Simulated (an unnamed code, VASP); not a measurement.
**HfS2 in two plane-wave programs**

One calculation is typed for both programs; each brings its own data sets. How far apart do they land? The cell is taken from a series of runs on this material, whose earlier steps may have relaxed, scaled, displaced or heated it; both programs get it as it stands.

Program: the unnamed code. Level of theory: plane waves, with VASP 6.6.1 beside it; PBE with D3(BJ). Results are calculated unless marked as measured.

### 1. Set-up

It takes space group P-3m1 (No. 164, trigonal). Conventional cell: a = 3.606 Å, b = 3.606 Å, c = 5.769 Å, α = 90.00°, β = 90.00°, γ = 120.00°. Nearest to Hf lie 6 S at 2.54 Å. Nearest to S lie 3 Hf at 2.54 Å. Farther neighbours and most contacts between anions are not listed.

As a file:

```cif
data_structure
_symmetry_space_group_name_H-M 'P-3m1'
_symmetry_Int_Tables_number 164
_cell_length_a 3.6062
_cell_length_b 3.6062
_cell_length_c 5.7689
_cell_angle_alpha 90.000
_cell_angle_beta 90.000
_cell_angle_gamma 120.000
_cell_volume 64.97
loop_
_atom_site_label
_atom_site_type_symbol
_atom_site_symmetry_multiplicity
_atom_site_Wyckoff_symbol
_atom_site_fract_x
_atom_site_fract_y
_atom_site_fract_z
_atom_site_occupancy
Hf1 Hf 1 a 0.00000 0.00000 0.00000 1
S1 S 2 d 0.66667 0.33333 0.74757 1
```

### 2. VASP: zone-centre phonons, PBE with D3(BJ)

Second derivatives magnify differences that forces hide, and they need a tight electronic threshold.

Lines of VASP's logs that name or quote its potential files are left out.

File INCAR:

```
SYSTEM = HfS2
PREC = Accurate
ENCUT = 500
EDIFF = 1E-08
NELM = 120
ISMEAR = 0
SIGMA = 0.01
LREAL = .FALSE.
ALGO = Normal
GGA = PE
IVDW = 12
NBANDS = 17
LASPH = .TRUE.
LORBIT = 11
LWAVE = .FALSE.
LCHARG = .FALSE.
ISIF = 2
IBRION = 6
NFREE = 2
POTIM = 0.015
NSW = 1
GGA_COMPAT = .FALSE.
EFERMI = MIDGAP
KPAR = 2
```

File POSCAR:

```
HfS2
1.0
    3.6061954360      0.0000000000      0.0000000000
   -1.8030977180      3.1230568586      0.0000000000
    0.0000000000      0.0000000000      5.7688513422
Hf S
1 2
Direct
    0.0000000000      0.0000000000      0.0000000000
    0.6666666667      0.3333333333      0.7475678049
    0.3333333333      0.6666666667      0.2524321951
```

File KPOINTS:

```
Automatic mesh
0
Gamma
9 9 4
0 0 0
```

PAW data sets: Hf_pv and S (PBE family, release 64).

Started as:

```console
$ mpirun -np 2 vasp_std
```

Numbers of over 12 decimals in the logs are rounded to 6 here.

Output:

```text
[banner, memory and clock lines left out]
running    2 mpi-ranks, on    1 nodes
 distrk:  each k-point on    1 cores,    2 groups
 distr:  one band on    1 cores,    1 groups

 POSCAR found type information on POSCAR HfS
 POSCAR found :  2 types and       3 ions
 LDA part: xc-table for (Slater+PW92), standard interpolation
 POSCAR, INCAR and KPOINTS ok, starting setup
 FFT: planning ... GRIDC
 FFT: planning ... GRID_SOFT
 FFT: planning ... GRID
 WAVECAR not read
 entering main loop
       N       E                     dE             d eps       ncg     rms          rms(c)
DAV:   1     0.870868470802E+02    0.87087E+02   -0.10776E+04  1478   0.112E+03
DAV:   2    -0.196077593268E+02   -0.10669E+03   -0.10425E+03  1926   0.235E+02
DAV:   3    -0.245758458571E+02   -0.49681E+01   -0.49531E+01  1976   0.448E+01
DAV:   4    -0.246329920627E+02   -0.57146E-01   -0.57114E-01  2054   0.558E+00
DAV:   5    -0.246341363594E+02   -0.11443E-02   -0.11442E-02  2061   0.735E-01    0.499E+01
DAV:   6    -0.229614721980E+02    0.16727E+01   -0.46614E+00  1677   0.105E+01    0.371E+01
DAV:   7    -0.229208136564E+02    0.40659E-01   -0.16352E+00  1963   0.744E+00    0.344E+00
DAV:   8    -0.228676064879E+02    0.53207E-01   -0.24000E-01  1750   0.286E+00    0.181E+00
DAV:   9    -0.228639842460E+02    0.36222E-02   -0.28462E-02  1875   0.993E-01    0.672E-01
DAV:  10    -0.228641292381E+02   -0.14499E-03   -0.31076E-03  1923   0.302E-01    0.353E-01
DAV:  11    -0.228641935280E+02   -0.64290E-04   -0.15991E-04  1886   0.858E-02    0.212E-01
DAV:  12    -0.228641839610E+02    0.95670E-05   -0.41413E-05  1845   0.347E-02    0.286E-02
DAV:  13    -0.228641856542E+02   -0.16932E-05   -0.52276E-06  1969   0.135E-02    0.405E-03
DAV:  14    -0.228641858437E+02   -0.18952E-06   -0.53463E-07  1853   0.437E-03    0.416E-03
DAV:  15    -0.228641858842E+02   -0.40530E-07   -0.29323E-08  1983   0.916E-04    0.168E-03
DAV:  16    -0.228641859129E+02   -0.28657E-07   -0.22402E-08  1568   0.837E-04    0.640E-04
DAV:  17    -0.228641858999E+02    0.12953E-07   -0.72373E-10  1057   0.155E-04    0.741E-04
DAV:  18    -0.228641858972E+02    0.27446E-08   -0.26559E-10   865   0.894E-05
   1 F= -.23886165E+02 E0= -.23886165E+02  d E =0.000000E+00
[... from here on, the cycles between the ionic steps are left out ...]
   2 F= -.23885735E+02 E0= -.23885735E+02  d E =0.000000E+00
   3 F= -.23885735E+02 E0= -.23885735E+02  d E =0.000000E+00
   4 F= -.23884351E+02 E0= -.23884351E+02  d E =0.000000E+00
   5 F= -.23884351E+02 E0= -.23884351E+02  d E =0.000000E+00
   6 F= -.23885622E+02 E0= -.23885622E+02  d E =0.000000E+00
   7 F= -.23885622E+02 E0= -.23885622E+02  d E =0.000000E+00
   8 F= -.23886002E+02 E0= -.23886002E+02  d E =0.000000E+00
 Finite differences progress:
  Degree of freedom:   4/  4
  Displacement:        1/  2
  Total:               7/  8
 bond charge predicted
       N       E                     dE             d eps       ncg     rms          rms(c)
DAV:   1    -0.228590717899E+02    0.51876E-02   -0.98585E-01  1463   0.454E+00    0.957E-01
DAV:   2    -0.228619231183E+02   -0.28513E-02   -0.37478E-02  1945   0.113E+00    0.536E-01
DAV:   3    -0.228617849410E+02    0.13818E-03   -0.96703E-04  1903   0.185E-01    0.242E-01
DAV:   4    -0.228617579019E+02    0.27039E-04   -0.15965E-04  1882   0.676E-02    0.928E-02
DAV:   5    -0.228617566969E+02    0.12050E-05   -0.19715E-05  1980   0.270E-02    0.214E-02
DAV:   6    -0.228617556269E+02    0.10700E-05   -0.30386E-06  1779   0.103E-02    0.151E-02
DAV:   7    -0.228617554108E+02    0.21615E-06   -0.16957E-06  1762   0.655E-03    0.478E-03
DAV:   8    -0.228617554243E+02   -0.13517E-07   -0.23632E-07  1833   0.262E-03    0.229E-03
DAV:   9    -0.228617554268E+02   -0.24866E-08   -0.10434E-08   975   0.675E-04
   9 F= -.23883967E+02 E0= -.23883967E+02  d E =0.000000E+00
 Finite differences progress:
  Degree of freedom:   4/  4
  Displacement:        2/  2
  Total:               8/  8
```

From OUTCAR (step 2):

```text
ion  position               nearest neighbor table
   1  0.000  0.000  0.000-   2 2.54   3 2.54   2 2.54   3 2.54   2 2.54   3 2.54
   2  0.667  0.333  0.748-   1 2.54   1 2.54   1 2.54
   3  0.333  0.667  0.252-   1 2.54   1 2.54   1 2.54

  LATTYP: Found a hexagonal cell.
 ALAT       =     3.6061954360
 C/A-ratio  =     1.5997056856

 Subroutine GETGRP returns: Found 12 space group operations
 (whereof 12 operations were pure point group operations)

The static configuration has the point symmetry D_3d.

 Found     43 irreducible k-points:

   k-points           NKPTS =     43   k-points in BZ     NKDIM =     43   number of bands    NBANDS=     17

   dimension x,y,z NGX =    28 NGY =   28 NGZ =   42
   dimension x,y,z NGXF=    56 NGYF=   56 NGZF=   84

   ENCUT  =  500.0 eV  36.75 Ry    6.06 a.u.   6.57  6.57 10.52*2*pi/ulx,y,z

   NELECT =      22.0000    total number of electrons

 k-points in reciprocal lattice and weights: Automatic mesh
   0.00000000  0.00000000  0.00000000       0.003
   0.11111111  0.00000000  0.00000000       0.019
   0.22222222  0.00000000  0.00000000       0.019
   0.33333333  0.00000000  0.00000000       0.019
   0.44444444  0.00000000  0.00000000       0.019
   0.11111111  0.11111111  0.00000000       0.019
   0.22222222  0.11111111  0.00000000       0.037
   0.33333333  0.11111111  0.00000000       0.037
   0.44444444  0.11111111  0.00000000       0.019
[...]
0.33333333  0.22222222  0.50000000       0.037
   0.33333333  0.33333333  0.50000000       0.006

 Edisp (eV)   -1.02174

 average (electrostatic) potential at core
       1 -38.9275       2 -86.9102       3 -86.9450

 E-fermi :   4.1662

 k-point     1 :       0.0000    0.0000    0.0000
  band No.  band energies     occupation
    ...
      7       0.8771      2.00000
      8       0.8771      2.00000
      9       3.5523      2.00000
     10       3.5523      2.00000
     11       3.7233      2.00000
     12       5.5986      0.00000
     13       5.5986      0.00000
     14       6.1130      0.00000
     15       8.8639      0.00000
     16       8.8639      0.00000
    ...

 k-point     2 :       0.1111    0.0000    0.0000
  band No.  band energies     occupation
    ...
      7       0.7145      2.00000
      8       0.9500      2.00000
      9       2.6752      2.00000
     10       3.2105      2.00000
     11       3.6789      2.00000
     12       5.5765      0.00000
     13       5.9977      0.00000
     14       6.3397      0.00000
     15       8.5673      0.00000
     16       8.8737      0.00000
    ...

 k-point     3 :       0.2222    0.0000    0.0000
  band No.  band energies     occupation
    ...
      7       0.4492      2.00000
      8       1.1060      2.00000
      9       1.2063      2.00000
     10       2.6737      2.00000
     11       3.2513      2.00000
     12       5.2524      0.00000
     13       6.6581      0.00000
     14       6.8591      0.00000
     15       8.9667      0.00000
     16       9.1024      0.00000
    ...

 Edisp (eV)   -1.02221

  Total      -0.40504    -0.40504    -0.46249     0.00000     0.00000     0.00000
  in kB      -9.98818    -9.98818   -11.40507     0.00000     0.00000     0.00000
  external pressure =      -10.46 kB  Pullay stress =        0.00 kB

  energy-cutoff  :      500.00
  volume of cell :       64.97
      direct lattice vectors                 reciprocal lattice vectors
     3.606195436  0.000000000  0.000000000     0.277300556  0.160099551  0.000000000
    -1.803097718  3.123056859  0.000000000     0.000000000  0.320199101  0.000000000
     0.000000000  0.000000000  5.768851342     0.000000000  0.000000000  0.173344734

 POSITION                                       TOTAL-FORCE (eV/Angst)
 -----------------------------------------------------------------------------------
      0.00000      0.00000      0.00000        -0.000000      0.000000     -0.120229
      1.80310      1.04102      4.29761         0.000000     -0.000000      0.224136
     -0.00000      2.08204      1.45624        -0.000000      0.000000     -0.103906
 -----------------------------------------------------------------------------------
    total drift:                                0.000000     -0.000000      0.000014

  FREE ENERGIE OF THE ION-ELECTRON SYSTEM (eV)
  ---------------------------------------------------
  free  energy   TOTEN  =       -23.8839671216 eV

  energy  without entropy=      -23.8839671216  energy(sigma->0) =      -23.88396712

 Eigenvectors and eigenvalues of the dynamical matrix
 ----------------------------------------------------

   1 f  =    9.923097 THz    62.348655 2PiTHz  330.998877 cm-1    41.038612 meV
             X         Y         Z           dx          dy          dz
      0.000000  0.000000  0.000000     0.000000   -0.000000    0.000000
      1.803098  1.041019  4.312608     0.000000   -0.000000   -0.707107
     -0.000000  2.082038  1.456244    -0.000000    0.000000    0.707107

   2 f  =    9.135598 THz    57.400658 2PiTHz  304.730764 cm-1    37.781782 meV
             X         Y         Z           dx          dy          dz
      0.000000  0.000000  0.000000     0.000000   -0.000000    0.514252
      1.803098  1.041019  4.312608     0.000000   -0.000000   -0.606443
     -0.000000  2.082038  1.456244    -0.000000    0.000000   -0.606443

   3 f  =    7.683675 THz    48.277954 2PiTHz  256.299808 cm-1    31.777112 meV
             X         Y         Z           dx          dy          dz
      0.000000  0.000000  0.000000    -0.000000   -0.000000    0.000000
      1.803098  1.041019  4.312608     0.000021    0.707107   -0.000000
     -0.000000  2.082038  1.456244    -0.000021   -0.707107    0.000000

   4 f  =    7.683675 THz    48.277954 2PiTHz  256.299808 cm-1    31.777112 meV
             X         Y         Z           dx          dy          dz
      0.000000  0.000000  0.000000    -0.000000    0.000000    0.000000
      1.803098  1.041019  4.312608    -0.707107    0.000021   -0.000000
     -0.000000  2.082038  1.456244     0.707107   -0.000021   -0.000000

   5 f  =    4.445116 THz    27.929486 2PiTHz  148.273101 cm-1    18.383513 meV
             X         Y         Z           dx          dy          dz
      0.000000  0.000000  0.000000     0.000012    0.514499    0.000000
      1.803098  1.041019  4.312608    -0.000014   -0.606338    0.000000
     -0.000000  2.082038  1.456244    -0.000014   -0.606338    0.000000

   6 f  =    4.445116 THz    27.929486 2PiTHz  148.273101 cm-1    18.383513 meV
             X         Y         Z           dx          dy          dz
      0.000000  0.000000  0.000000    -0.514499    0.000012    0.000000
      1.803098  1.041019  4.312608     0.606338   -0.000014   -0.000000
     -0.000000  2.082038  1.456244     0.606338   -0.000014   -0.000000

   7 f/i=    0.001305 THz     0.008202 2PiTHz    0.043541 cm-1     0.005398 meV
             X         Y         Z           dx          dy          dz
      0.000000  0.000000  0.000000     0.000000    0.000000   -0.857639
      1.803098  1.041019  4.312608     0.000000    0.000000   -0.363631
     -0.000000  2.082038  1.456244     0.000000    0.000000   -0.363631

   8 f/i=    0.001917 THz     0.012047 2PiTHz    0.063957 cm-1     0.007930 meV
             X         Y         Z           dx          dy          dz
      0.000000  0.000000  0.000000    -0.098279    0.851840    0.000000
      1.803098  1.041019  4.312608    -0.041697    0.361408    0.000000
     -0.000000  2.082038  1.456244    -0.041697    0.361408    0.000000

   9 f/i=    0.001917 THz     0.012047 2PiTHz    0.063957 cm-1     0.007930 meV
             X         Y         Z           dx          dy          dz
      0.000000  0.000000  0.000000    -0.851840   -0.098279   -0.000000
      1.803098  1.041019  4.312608    -0.361408   -0.041697   -0.000000
     -0.000000  2.082038  1.456244    -0.361408   -0.041697   -0.000000

 ELASTIC MODULI CONTR FROM IONIC RELAXATION (kBar)
 Direction    XX          YY          ZZ          XY          YZ          ZX
 --------------------------------------------------------------------------------
 XX        -460.0706   -302.2106   -619.6247     -0.0000    240.1909      0.0000
 YY        -302.2106   -460.0706   -619.6247      0.0000   -240.1909     -0.0000
 ZZ        -619.6247   -619.6247  -1007.3311     -0.0000      0.0000      0.0000
 XY          -0.0000      0.0000     -0.0000    -78.9300      0.0000    240.1907
 YZ         240.1909   -240.1909      0.0000      0.0000   -730.9217     -0.0000
 ZX           0.0000     -0.0000      0.0000    240.1907     -0.0000   -730.9207
 --------------------------------------------------------------------------------

 total charge
# of ion       s       p       d       tot
------------------------------------------
    1        0.311   6.528   1.443   8.281
    2        1.343   2.426   0.000   3.769
    3        1.343   2.426   0.000   3.769
--------------------------------------------------
tot          2.998  11.380   1.443  15.820

[... 3 further parts left out ...]
```

CONTCAR:

```
HfS2
   1.00000000000000
     3.6061954360000001    0.0000000000000000    0.0000000000000000
    -1.8030977180000001    3.1230568586000000    0.0000000000000000
     0.0000000000000000    0.0000000000000000    5.7688513421999996
  Hf              S
     1     2
Direct
     0.0000000000000000    0.0000000000000000    0.0000000000000000
     0.6666666667000029    0.3333333332999971    0.7449676338936393
     0.3333333332999970    0.6666666667000030    0.2524321950999990
```

The last energy, forces, stress and levels in OUTCAR belong to the last displaced cell, not to the cell of POSCAR. Harder data sets than Hf_pv exist (the GW ones), and pressures, volumes and forces can shift noticeably with them.

Levels, forces or a CONTCAR printed for this step are those of its last displaced cell, not of the structure at rest.

(Part 1 of 2 ends here.)

[Lines on the potential files, build, host, timing and source positions are cut from VASP's logs without a mark.]

[Logs are printed without paths, hosts, clocks, repeated set-up lines and the standing remarks that a program may print on its own settings, such as how far it seeks lower states.]

[Hosts, paths, dates, database ids (printed as entryN), source tags and the programs' standing remarks are cut or masked in the printed files.]

[VASP runs that did not converge can be left out without a line of their own.]
